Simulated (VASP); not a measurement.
# Mg8I15 (a cell with a defect) in VASP: single point with PBE

Aim: the single point of Mg8I15 (a cell with a defect) with PBE.

Program: VASP 6.6.1. These are calculated values, not measurements. Logs are shortened: lines on timing, memory, paths and dates and some standing lists are left out, and cuts for length are marked.

## 1. The cell of the first run

The cell holds a defect, 23 atoms: a = 8.263 Å, b = 8.263 Å, c = 13.651 Å, α = 90.00°, β = 90.00°, γ = 120.00°.

## 2. Single point, PBE

The input, INCAR:

```
SYSTEM = Mg8I15
PREC = Accurate ; ENCUT = 520
EDIFF = 1E-7 ; ISMEAR = 0
SIGMA = 0.1 ; LREAL = Auto
LASPH = .TRUE. ; NELM = 100
ALGO = Normal ; ISIF = 2
LWAVE = .FALSE. ; LCHARG = .FALSE.
GGA = PE ; NBANDS = 78
```

The input, KPOINTS:

```
Automatic mesh
0
G
  2 2 1
  0 0 0
```

The input, POSCAR:

```
Mg8I15
1.0
    8.2633804300      0.0000002500      0.0000000000
   -4.1316900000      7.1562975000      0.0000000000
    0.0000000000      0.0000000000     13.6512780000
Mg I
8 15
Direct
    0.0027988460     -0.0022501860     -0.0016044652
    0.0000533559      0.0001560863      0.5021664638
    0.0044975767      0.5076264645     -0.0021636070
    0.0003272968      0.5012744369      0.5017950700
    0.4930977826     -0.0035785437     -0.0027448712
    0.4996690368      0.0004243640      0.5023083553
    0.5000361002      0.4999466379     -0.0018151414
    0.4996402393      0.5004892369      0.5035294131
    0.1674686972      0.3342841683      0.3795357475
    0.3337687493      0.1672950176      0.1217752653
    0.1682842474      0.3340731653      0.8752311688
    0.3322643087      0.1653082361      0.6256502138
    0.1670026969      0.8342094440      0.3788711943
    0.3348334514      0.6666688908      0.1222549273
   -0.1671621804      0.6667475803      1.1217740200
    0.3322993072      0.6682223478      0.6257233938
    0.6660378763      0.3343923074      0.3796656987
    0.8331820295      0.1675208153      0.1182011677
    0.6665103202      0.3344121500      0.8752891121
    0.8336818286      0.1676563602      0.6239486882
    0.6661282521      0.8329618540      0.3797853945
    0.6667802941      0.8323432380      0.8751887552
    0.8350114274      0.6679930217      0.6255582078
```

Potentials or basis: VASP PAW PBE potentials, release 64 (Mg, I).

Started as:

```bash
cat potpaw_PBE.64/Mg/POTCAR potpaw_PBE.64/I/POTCAR > POTCAR
mpirun -np 1 vasp_std > vasp.out
```

OUTCAR:

```text
SYSTEM = Mg8I15
   PREC = Accurate
   ENCUT = 520
   EDIFF = 1E-7
   ISMEAR = 0
   LREAL = Auto
   LASPH = .TRUE.
   NELM = 100
   ISIF = 2
   GGA = PE

 ion  position               nearest neighbor table
   1  0.003  0.998  0.998-  10 2.91  15 2.91  18 2.93  22 2.93  11 2.94
   2  0.000  0.000  0.502-  20 2.91  23 2.91  12 2.91  21 2.92  13 2.92   9 2.92
   3  0.004  0.508  0.998-  15 2.91  14 2.91  18 2.94  11 2.94  19 2.94
   4  0.000  0.501  0.502-  20 2.91  13 2.91  23 2.92  17 2.92   9 2.92  16 2.92
   5  0.493  0.996  0.997-  10 2.91  14 2.91  22 2.94  19 2.94  18 2.94
   6  0.500  0.000  0.502-  20 2.91  12 2.91  16 2.91  13 2.92  21 2.92  17 2.92
   7  0.500  0.500  0.998-  11 2.91  19 2.91  22 2.91  14 2.92  10 2.92  15 2.92
   8  0.500  0.500  0.504-  21 2.92   9 2.92  17 2.92  16 2.92  12 2.92  23 2.92
   9  0.167  0.334  0.380-   4 2.92   8 2.92   2 2.92
  10  0.334  0.167  0.122-   1 2.91   5 2.91   7 2.92
  11  0.168  0.334  0.875-   7 2.91   1 2.94   3 2.94
  12  0.332  0.165  0.626-   6 2.91   2 2.91   8 2.92
  13  0.167  0.834  0.379-   4 2.91   6 2.92   2 2.92
  14  0.335  0.667  0.122-   3 2.91   5 2.91   7 2.92
  15  0.833  0.667  0.122-   1 2.91   3 2.91   7 2.92
  16  0.332  0.668  0.626-   6 2.91   4 2.92   8 2.92
  17  0.666  0.334  0.380-   4 2.92   6 2.92   8 2.92
  18  0.833  0.168  0.118-   1 2.93   3 2.94   5 2.94
  19  0.667  0.334  0.875-   7 2.91   5 2.94   3 2.94
  20  0.834  0.168  0.624-   6 2.91   2 2.91   4 2.91
  21  0.666  0.833  0.380-   2 2.92   6 2.92   8 2.92
  22  0.667  0.832  0.875-   7 2.91   1 2.93   5 2.94
  23  0.835  0.668  0.626-   2 2.91   4 2.92   8 2.92

  LATTYP: Found a hexagonal cell.
 ALAT       =     8.2633804300
 C/A-ratio  =     1.6520209998

  Lattice vectors:

 A1 = (   8.2633804300,   0.0000002500,   0.0000000000)
 A2 = (  -4.1316900000,   7.1562975000,   0.0000000000)
 A3 = (   0.0000000000,   0.0000000000,  13.6512780000)

Analysis of symmetry for initial positions (statically):
=====================================================================
 Subroutine PRICEL returns:
 Original cell was already a primitive cell.

 Routine SETGRP: Setting up the symmetry group for a
 hexagonal supercell.

 Subroutine GETGRP returns: Found  1 space group operations
 (whereof  1 operations were pure point group operations)
 out of a pool of 24 trial point group operations.

The static configuration has the point symmetry C_1 .

[... 135 lines left out ...]
   EDIFFG = 0.1E-05   stopping-criterion for IOM
   NSW    =      0    number of steps for IOM
   IBRION =     -1    ionic relax: 0-MD 1-quasi-New 2-CG
   NFREE  =      0    steps in history (QN), initial steepest desc. (CG)
   ISIF   =      2    stress and relaxation
   ISYM   =      2    0-nonsym 1-usesym 2-fastsym
   POTIM  = 0.5000    time-step for ionic-motion
   TEBEG  =    0.0;   TEEND  =   0.0 temperature during run
   PSTRESS=    0.0 pullay stress
   NELECT =     121.0000    total number of electrons
   NUPDOWN=      -1.0000    fix difference up-down
   EMIN   =  10.00;   EMAX   =-10.00  energy-range for DOS
   EFERMI =   0.00;   METHOD = LEGACY
   ISMEAR =     0;   SIGMA  =   0.10  broadening in eV -4-tet -1-fermi 0-gaus
   EFERMI_NEDOS =   21; number of points for ismear=-14 and -15
   IALGO  =     38    algorithm
   IMIX   =      4    mixing-type and parameters
     AMIX     =   0.40;   BMIX     =  1.00
     AMIX_MAG =   1.60;   BMIX_MAG =  1.00
  volume/ion in A,a.u.               =      35.10       236.86
  Fermi-wavevector in a.u.,A,eV,Ry     =   0.869621  1.643346 10.289285  0.756241
  Thomas-Fermi vector in A             =   1.988470
   LORBIT       =      0    0 simple, 1 ext, 2 COOP (PROOUT), +10 PAW based schemes
   GGA     = PE    functional components
   LHFCALC =     F    Hartree Fock is set to
   AEXX    =    0.0000 exact exchange contribution
   IVDW    =     0    specifies the selected vdW correction
   LEPSILON=     F    determine dielectric tensor
   LRPA    =     F    only Hartree local field effects (RPA)
 non-spin polarized calculation
 Gauss-broadening in eV      SIGMA  =   0.10
  energy-cutoff  :      520.00
  volume of cell :      807.27
 maximum number of plane-waves:     21771
 NGX is ok and might be reduce to    64
   NGX = 31   NGY = 31   NGZ = 51

 number of electron     121.0000008 magnetization

 Free energy of the ion-electron system (eV)
  ---------------------------------------------------
  ext. energy  EPLUGINS =         0.00000000
  ---------------------------------------------------
  free energy    TOTEN  =       -56.71749103 eV

  energy without entropy =      -56.67893124  energy(sigma->0) =      -56.69821113

 E-fermi :   4.8449     XC(G=0):  -8.0636

 val. band max:        4.1298444625   @ k =   0.0000   0.0000   0.0000
 cond. band min:       4.8740701138   @ k =   0.0000   0.5000   0.0000
 fundamental gap:      0.7442256513
 Fermi energy:         4.8449438543

 k-point     1 :       0.0000    0.0000    0.0000
  band No.  band energies     occupation
      1     -10.0232      2.00000
      2      -9.8481      2.00000
      3      -9.5458      2.00000
      4      -9.3441      2.00000
      5      -9.3432      2.00000
      6      -9.3381      2.00000
[... 289 lines left out ...]
     71       7.6112      0.00000
     72       7.6601      0.00000
 [bands above 72 left out]

------------------------ aborting loop because EDIFF is reached ----------------------------------------

  FORCE on cell =-STRESS in cart. coord.  units (eV):
  Direction    XX          YY          ZZ          XY          YZ          ZX
  --------------------------------------------------------------------------------------
  -------------------------------------------------------------------------------------
  Total        5.8235152      5.7966031      6.2246657     -0.0366065      0.0009154     -0.0004443
  in kB       11.5578311     11.5044192     12.3539876     -0.0726522      0.0018167     -0.0008819
  external PRESSURE =      11.8054126 kB  Pullay stress =       0.0000000 kB

 VOLUME and BASIS-vectors are now :
 -----------------------------------------------------------------------------
  energy-cutoff  :      520.00
  volume of cell :      807.27
      direct lattice vectors                 reciprocal lattice vectors
     8.263380430  0.000000250  0.000000000     0.121015847  0.069868527  0.000000000
    -4.131690000  7.156297500  0.000000000    -0.000000004  0.139737061  0.000000000
     0.000000000  0.000000000 13.651278000     0.000000000  0.000000000  0.073253215

 POSITION                                       TOTAL-FORCE (eV/Angst)
 -----------------------------------------------------------------------------------
     -4.09926      7.14019     13.62937        -0.001503      0.000772      0.010556
     -0.00020      0.00112      6.85521        -0.000523      0.003615     -0.015591
     -2.06019      3.63273     13.62174        -0.002325     -0.002400      0.011613
     -2.06841      3.58727      6.85014        -0.000174     -0.003439     -0.008085
     -0.04225      7.13069     13.61381         0.002175     -0.000253      0.019776
      4.12720      0.00304      6.85715         0.001723      0.002184     -0.016868
[... 15 lines left out ...]
      2.07088      5.95650     11.94744        -0.001516     -0.001535      0.005363
      4.14008      4.78036      8.53967         0.002272      0.003348     -0.008871
 -----------------------------------------------------------------------------------
    total drift:                                0.000239      0.003126     -0.004256

  FREE ENERGIE OF THE ION-ELECTRON SYSTEM (eV)
  ---------------------------------------------------
  free  energy   TOTEN  =       -56.7174910262 eV

  energy  without entropy=      -56.6789312354  energy(sigma->0) =      -56.69821113
```

Run time: 8 min. Hardware: 1 thread of Intel Xeon Platinum 8488C (Sapphire Rapids), shared host; peak memory 0.89 GiB.

Results:

* Free energy: -56.7175 eV
* Pressure: 1.2 GPa
* Largest force: 0.023 eV/Å
* Band gap on the k mesh: zero (an odd number of electrons rules out a gap without spin polarisation)

Forces in eV/Å, atoms in the order of the input:
```
Mg  -0.002  0.001  0.011
Mg  -0.001  0.004 -0.016
Mg  -0.002 -0.002  0.012
Mg   0.000 -0.003 -0.008
Mg   0.002  0.000  0.020
Mg   0.002  0.002 -0.017
Mg   0.004  0.004  0.014
Mg   0.002  0.000 -0.008
I    0.001  0.001  0.017
I   -0.003  0.010 -0.011
I   -0.002  0.001  0.008
I   -0.001 -0.001 -0.009
I   -0.003  0.001  0.019
I    0.007 -0.010 -0.020
I   -0.005 -0.003 -0.007
I    0.000 -0.001 -0.011
I    0.000  0.000  0.013
I    0.002 -0.002 -0.019
I    0.000  0.002  0.002
I   -0.002 -0.002  0.001
I   -0.002  0.000  0.011
I   -0.002 -0.002  0.005
I    0.002  0.003 -0.009
```

Levels at points of the mesh, in eV from the Fermi level:
```tsv
k point	band 58	band 59	band 60	band 61	band 62	band 63
(0.00, 0.00, 0.00)	-2.88	-2.86	-2.86	-0.72	0.73	0.75
(0.50, 0.00, 0.00)	-3.09	-3.02	-2.99	0.03	0.74	1.31
(0.00, 0.50, 0.00)	-3.08	-3.02	-2.99	0.03	0.74	1.31
(0.50, 0.50, 0.00)	-3.08	-3.03	-2.99	0.03	0.74	1.31
```

Caveat: the k points lie up to 0.46 Å⁻¹ apart, too coarse for converged energies and pressures of a metal; spin-orbit coupling is left out, which moves the levels of the heavy elements; an odd number of electrons without spin polarisation forces a metal; a magnetic or distorted state may lie lower.
